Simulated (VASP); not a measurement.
# LaTiO3 (Pm-3m) in VASP: single point with r2SCAN

Aim: the single point of LaTiO3 with r2SCAN.

Everything below comes from runs of VASP 6.6.1. Logs are shortened: lines on timing, memory, paths and dates and some standing lists are left out, and cuts for length are marked.

## Step 1: The cell of the first run

The structure is cubic, space group Pm-3m (No. 221). Conventional cell: a = 3.875 Å, b = 3.875 Å, c = 3.875 Å, α = 90.00°, β = 90.00°, γ = 90.00°. Within 3.6 Å of La (site symmetry m-3m) lie 12 O at 2.74 Å and 8 Ti at 3.36 Å. Ti (site symmetry m-3m) has 6 O at 1.94 Å within 2.6 Å. Within 2.6 Å of O (site symmetry 4/mmm) lie 2 Ti at 1.94 Å.

## Step 2: Single point, r2SCAN

File POSCAR:

```
LaTiO3
1.0
    3.8746552127      0.0000000000      0.0000000000
    0.0000000000      3.8746552127      0.0000000000
    0.0000000000      0.0000000000      3.8746552127
La Ti O
1 1 3
Direct
    0.0000000000      0.0000000000      0.0000000000
    0.5000000000      0.5000000000      0.5000000000
    0.5000000000      0.5000000000      0.0000000000
    0.0000000000      0.5000000000      0.5000000000
    0.5000000000      0.0000000000      0.5000000000
```

File INCAR.step1:

```
PREC     = Accurate       # precision mode
ENCUT    = 660            # plane-wave cutoff, eV
ISMEAR   = -1             # smearing method
SIGMA    = 0.1            # smearing width, eV
LREAL    = False          # projectors in reciprocal space
LASPH    = True           # aspherical terms in the spheres
NELM     = 200            # most SCF steps
NBANDS   = 28             # bands
GGA      = PE             # functional
ALGO     = Normal         # electronic algorithm
EDIFF    = 1E-5           # SCF threshold, eV
LWAVE    = True           # write WAVECAR
LCHARG   = False          # write CHGCAR
GGA_COMPAT= False        
LMAXMIX  = 6              # l up to which the mixer works
```

File INCAR.step2:

```
PREC     = Accurate       # precision mode
ENCUT    = 660            # plane-wave cutoff, eV
EDIFF    = 1E-6           # SCF threshold, eV
ISMEAR   = -1             # smearing method
SIGMA    = 0.1            # smearing width, eV
LREAL    = False          # projectors in reciprocal space
LASPH    = True           # aspherical terms in the spheres
NELM     = 200            # most SCF steps
ALGO     = Normal         # electronic algorithm
ISIF     = 2              # what is computed and relaxed
LWAVE    = False          # write WAVECAR
LCHARG   = False          # write CHGCAR
METAGGA  = R2SCAN         # meta-GGA
LMIXTAU  = True         
NBANDS   = 28             # bands
ISTART   = 1            
GGA_COMPAT= False        
LMAXMIX  = 6              # l up to which the mixer works
```

File KPOINTS:

```
Automatic mesh
0
Gamma
  6 6 6
```

Potentials or basis: VASP PAW PBE potentials, release 64 (La, Ti_sv, O).

Launch:

```bash
$ cat potpaw_PBE.64/La/POTCAR potpaw_PBE.64/Ti_sv/POTCAR potpaw_PBE.64/O/POTCAR > POTCAR
$ cp INCAR.step1 INCAR
$ mpirun -np 1 vasp_std > vasp.out
$ cp INCAR.step2 INCAR
$ mpirun -np 1 vasp_std > vasp.out
```

OUTCAR:

```text
PREC = Accurate
   ENCUT = 660
   EDIFF = 1E-6
   ISMEAR = -1
   LREAL = False
   LASPH = True
   NELM = 200
   ISIF = 2
   METAGGA = R2SCAN
   ISTART = 1

 ion  position               nearest neighbor table
   1  0.000  0.000  0.000-   3 2.74   4 2.74   5 2.74   4 2.74   5 2.74   3 2.74   4 2.74   4 2.74
                             3 2.74   5 2.74   5 2.74   3 2.74
   2  0.500  0.500  0.500-   3 1.94   4 1.94   5 1.94   3 1.94   5 1.94   4 1.94
   3  0.500  0.500  0.000-   2 1.94   2 1.94   1 2.74   1 2.74   1 2.74   1 2.74
   4  0.000  0.500  0.500-   2 1.94   2 1.94   1 2.74   1 2.74   1 2.74   1 2.74
   5  0.500  0.000  0.500-   2 1.94   2 1.94   1 2.74   1 2.74   1 2.74   1 2.74

  LATTYP: Found a simple cubic cell.
 ALAT       =     3.8746552127

  Lattice vectors:

 A1 = (   3.8746552127,   0.0000000000,   0.0000000000)
 A2 = (   0.0000000000,   3.8746552127,   0.0000000000)
 A3 = (   0.0000000000,   0.0000000000,   3.8746552127)

Analysis of symmetry for initial positions (statically):
=====================================================================
 Subroutine PRICEL returns:
 Original cell was already a primitive cell.

 Routine SETGRP: Setting up the symmetry group for a
 simple cubic supercell.

 Subroutine GETGRP returns: Found 48 space group operations
 (whereof 48 operations were pure point group operations)
 out of a pool of 48 trial point group operations.

The static configuration has the point symmetry O_h .

Analysis of symmetry for dynamics (positions and initial velocities):
=====================================================================
 Subroutine PRICEL returns:
 Original cell was already a primitive cell.

 Routine SETGRP: Setting up the symmetry group for a
 simple cubic supercell.

 Subroutine GETGRP returns: Found 48 space group operations
 (whereof 48 operations were pure point group operations)
 out of a pool of 48 trial point group operations.

The dynamic configuration has the point symmetry O_h .

 Subroutine INISYM returns: Found 48 space group operations
 (whereof 48 operations are pure point group operations),
 and found     1 'primitive' translations

----------------------------------------------------------------------------------------

                                     Primitive cell

  volume of cell :      58.1700

  direct lattice vectors                    reciprocal lattice vectors
     3.874655213  0.000000000  0.000000000     0.258087480  0.000000000  0.000000000
     0.000000000  3.874655213  0.000000000     0.000000000  0.258087480  0.000000000
     0.000000000  0.000000000  3.874655213     0.000000000  0.000000000  0.258087480

  length of vectors
     3.874655213  3.874655213  3.874655213     0.258087480  0.258087480  0.258087480

  position of ions in fractional coordinates (direct lattice)
     0.000000000  0.000000000  0.000000000
     0.500000000  0.500000000  0.500000000
     0.500000000  0.500000000  0.000000000
     0.000000000  0.500000000  0.500000000
     0.500000000  0.000000000  0.500000000

  ion indices of the primitive-cell ions
   primitive index   ion index
                 1           1
                 2           2
                 3           3
                 4           4
                 5           5

----------------------------------------------------------------------------------------

 KPOINTS: Automatic mesh

Automatic generation of k-mesh.
 Grid dimensions read from file:
 generate k-points for:    6    6    6

 Generating k-lattice:

  Cartesian coordinates                     Fractional coordinates (reciprocal lattice)
     0.043014580  0.000000000  0.000000000     0.166666667  0.000000000  0.000000000
     0.000000000  0.043014580  0.000000000     0.000000000  0.166666667  0.000000000
     0.000000000  0.000000000  0.043014580     0.000000000  0.000000000  0.166666667

  Length of vectors
     0.043014580  0.043014580  0.043014580

  Shift w.r.t. Gamma in fractional coordinates (k-lattice)
     0.000000000  0.000000000  0.000000000

 Subroutine IBZKPT returns following result:
 ===========================================

 Found     20 irreducible k-points:

 Following reciprocal coordinates:
            Coordinates               Weight
  0.000000  0.000000  0.000000      1.000000
  0.166667  0.000000  0.000000      6.000000
  0.333333  0.000000  0.000000      6.000000
  0.500000  0.000000  0.000000      3.000000
  0.166667  0.166667  0.000000     12.000000
  0.333333  0.166667  0.000000     24.000000
[... 12 lines left out ...]
  0.500000  0.500000  0.333333      6.000000
  0.500000  0.500000  0.500000      1.000000
   k-points           NKPTS =     20   k-points in BZ     NKDIM =     20   number of bands    NBANDS=     28
   number of dos      NEDOS =    301   number of ions     NIONS =      5
   total plane-waves  NPLWV =  32768
   dimension x,y,z NGX =    32 NGY =   32 NGZ =   32
   dimension x,y,z NGXF=    64 NGYF=   64 NGZF=   64
   ions per type =               1   1   3
   NGX,Y,Z   is equivalent  to a cutoff of  13.73, 13.73, 13.73 a.u.
   NGXF,Y,Z  is equivalent  to a cutoff of  27.46, 27.46, 27.46 a.u.
 SYSTEM =  unknown system
   PREC   = accura    normal or accurate (medium, high low for compatibility)
   ISTART =      1    job   : 0-new  1-cont  2-samecut
   ICHARG =      0    charge: 1-file 2-atom 10-const
   ISPIN  =      1    spin polarized calculation?
   LNONCOLLINEAR =      F non collinear calculations
   LSORBIT =      F    spin-orbit coupling
   LASPH  =      T    aspherical Exc in radial PAW
   ENCUT  =  660.0 eV  48.51 Ry    6.96 a.u.   8.12  8.12  8.12*2*pi/ulx,y,z
   NELM   =    200;   NELMIN=  2; NELMDL=  0     # of ELM steps
   EDIFF  = 0.1E-05   stopping-criterion for ELM
   LREAL  =      F    real-space projection
   EDIFFG = 0.1E-04   stopping-criterion for IOM
   NSW    =      0    number of steps for IOM
   IBRION =     -1    ionic relax: 0-MD 1-quasi-New 2-CG
   NFREE  =      0    steps in history (QN), initial steepest desc. (CG)
   ISIF   =      2    stress and relaxation
   ISYM   =      2    0-nonsym 1-usesym 2-fastsym
   POTIM  = 0.5000    time-step for ionic-motion
   TEBEG  =    0.0;   TEEND  =   0.0 temperature during run
   PSTRESS=    0.0 pullay stress
   NELECT =      41.0000    total number of electrons
   NUPDOWN=      -1.0000    fix difference up-down
   EMIN   =  10.00;   EMAX   =-10.00  energy-range for DOS
   EFERMI =   0.00;   METHOD = LEGACY
   ISMEAR =    -1;   SIGMA  =   0.10  broadening in eV -4-tet -1-fermi 0-gaus
   EFERMI_NEDOS =   21; number of points for ismear=-14 and -15
   IALGO  =     38    algorithm
   IMIX   =      4    mixing-type and parameters
     AMIX     =   0.40;   BMIX     =  1.00
     AMIX_MAG =   1.60;   BMIX_MAG =  1.00
  volume/ion in A,a.u.               =      11.63        78.51
  Fermi-wavevector in a.u.,A,eV,Ry     =   1.456922  2.753184 28.880033  2.122623
  Thomas-Fermi vector in A             =   2.573784
   LORBIT       =      0    0 simple, 1 ext, 2 COOP (PROOUT), +10 PAW based schemes
   METAGGA = R2SCAN    functional components
   LHFCALC =     F    Hartree Fock is set to
   AEXX    =    0.0000 exact exchange contribution
   IVDW    =     0    specifies the selected vdW correction
   LEPSILON=     F    determine dielectric tensor
   LRPA    =     F    only Hartree local field effects (RPA)
 non-spin polarized calculation
  energy-cutoff  :      660.00
  volume of cell :       58.17
 maximum number of plane-waves:      2272
   NGX = 17   NGY = 17   NGZ = 17

 number of electron      40.9999990 magnetization

 Free energy of the ion-electron system (eV)
  ---------------------------------------------------
  ext. energy  EPLUGINS =         0.00000000
  ---------------------------------------------------
  free energy    TOTEN  =       -78.06637285 eV

  energy without entropy =      -77.99907421  energy(sigma->0) =      -78.03272353

 E-fermi :  11.5612     XC(G=0): -12.5898

 val. band max:       11.5006406664   @ k =   0.1667   0.1667   0.1667
 cond. band min:      11.6325689094   @ k =   0.1667   0.1667   0.1667
 fundamental gap:      0.1319282431
 Fermi energy:        11.5612297443

 k-point     1 :       0.0000    0.0000    0.0000
  band No.  band energies     occupation
      1     -49.0538      2.00000
      2     -24.3871      2.00000
      3     -24.3871      2.00000
      4     -24.3871      2.00000
      5     -23.8283      2.00000
      6     -10.8780      2.00000
[... 20 lines left out ...]
     27      13.0879      0.00000
     28      13.0879      0.00000

 k-point     2 :       0.1667    0.0000    0.0000
  band No.  band energies     occupation
      1     -49.0532      2.00000
      2     -24.4353      2.00000
      3     -24.3860      2.00000
      4     -24.3860      2.00000
      5     -23.7912      2.00000
      6     -10.9612      2.00000
[... 20 lines left out ...]
     27      13.0833      0.00000
     28      13.0833      0.00000

 k-point     3 :       0.3333    0.0000    0.0000
  band No.  band energies     occupation
      1     -49.0520      2.00000
      2     -24.5213      2.00000
      3     -24.3836      2.00000
      4     -24.3836      2.00000
      5     -23.7261      2.00000
      6     -11.2385      2.00000
[... 20 lines left out ...]
     27      13.0977      0.00000
     28      13.0978      0.00000

 k-point     4 :       0.5000    0.0000    0.0000
  band No.  band energies     occupation
      1     -49.0514      2.00000
      2     -24.5607      2.00000
      3     -24.3825      2.00000
      4     -24.3825      2.00000
      5     -23.6964      2.00000
      6     -11.3884      2.00000
[... 20 lines left out ...]
     27      13.1165      0.00000
     28      13.2281      0.00000

 k-point     5 :       0.1667    0.1667    0.0000
  band No.  band energies     occupation
      1     -49.0526      2.00000
      2     -24.4421      2.00000
      3     -24.4167      2.00000
      4     -24.3848      2.00000
      5     -23.7654      2.00000
      6     -10.9526      2.00000
[... 20 lines left out ...]
     27      13.0475      0.00000
     28      13.1060      0.00000

 k-point     6 :       0.3333    0.1667    0.0000
  band No.  band energies     occupation
      1     -49.0514      2.00000
      2     -24.5108      2.00000
      3     -24.4172      2.00000
      4     -24.3826      2.00000
      5     -23.7186      2.00000
      6     -11.0964      2.00000
[... 339 lines left out ...]
      5     -23.6778      2.00000
      6     -10.3488      2.00000
[... 20 lines left out ...]
     27      13.2465      0.00000
     28      13.3395      0.00000

 k-point    18 :       0.5000    0.3333    0.3333
  band No.  band energies     occupation
      1     -49.0479      2.00000
      2     -24.5044      2.00000
      3     -24.4707      2.00000
      4     -24.4694      2.00000
      5     -23.6689      2.00000
      6     -10.1829      2.00000
[... 20 lines left out ...]
     27      13.1940      0.00000
     28      13.4965      0.00000

 k-point    19 :       0.5000    0.5000    0.3333
  band No.  band energies     occupation
      1     -49.0473      2.00000
      2     -24.4997      2.00000
      3     -24.4997      2.00000
      4     -24.4686      2.00000
      5     -23.6591      2.00000
      6      -9.8178      2.00000
[... 20 lines left out ...]
     27      13.1547      0.00000
     28      13.6800      0.00000

 k-point    20 :       0.5000    0.5000    0.5000
  band No.  band energies     occupation
      1     -49.0467      2.00000
      2     -24.4980      2.00000
      3     -24.4980      2.00000
      4     -24.4980      2.00000
      5     -23.6460      2.00000
      6      -9.6081      2.00000
[... 20 lines left out ...]
     27      13.2355      0.00000
     28      13.4656      0.00000

------------------------ aborting loop because EDIFF is reached ----------------------------------------

  FORCE on cell =-STRESS in cart. coord.  units (eV):
  Direction    XX          YY          ZZ          XY          YZ          ZX
  --------------------------------------------------------------------------------------
  -------------------------------------------------------------------------------------
  Total        3.7214704      3.7214704      3.7214704      0.0000000      0.0000000      0.0000000
  in kB      102.5004958    102.5004958    102.5004958      0.0000000      0.0000000      0.0000000
  external PRESSURE =     102.5004958 kB  Pullay stress =       0.0000000 kB

 VOLUME and BASIS-vectors are now :
 -----------------------------------------------------------------------------
  energy-cutoff  :      660.00
  volume of cell :       58.17
      direct lattice vectors                 reciprocal lattice vectors
     3.874655213  0.000000000  0.000000000     0.258087480  0.000000000  0.000000000
     0.000000000  3.874655213  0.000000000     0.000000000  0.258087480  0.000000000
     0.000000000  0.000000000  3.874655213     0.000000000  0.000000000  0.258087480

 POSITION                                       TOTAL-FORCE (eV/Angst)
 -----------------------------------------------------------------------------------
      0.00000      0.00000      0.00000         0.000000      0.000000      0.000000
      1.93733      1.93733      1.93733         0.000000      0.000000      0.000000
      1.93733      1.93733      0.00000         0.000000      0.000000      0.000000
      0.00000      1.93733      1.93733         0.000000      0.000000      0.000000
      1.93733      0.00000      1.93733         0.000000      0.000000      0.000000
 -----------------------------------------------------------------------------------
    total drift:                               -0.000000     -0.000000     -0.000000

  FREE ENERGIE OF THE ION-ELECTRON SYSTEM (eV)
  ---------------------------------------------------
  free  energy   TOTEN  =       -78.0663728513 eV

  energy  without entropy=      -77.9990742103  energy(sigma->0) =      -78.03272353
```

Run time: 4.8 min. Hardware: 1 thread of Intel Xeon 8259CL, shared host; peak memory 0.23 GiB.

Results:

| Quantity | Value |
| --- | --- |
| Free energy | -78.0664 eV |
| Pressure | 10.3 GPa |

Caveat: the PAW data sets were made with another functional, which shifts forces and pressure a little; spin-orbit coupling is left out, which moves the levels of the heavy elements; an odd number of electrons without spin polarisation forces a metal; a magnetic or distorted state may lie lower; semilocal functionals often make such compounds metallic where correlation or magnetic order opens a gap, which also shifts bond lengths.
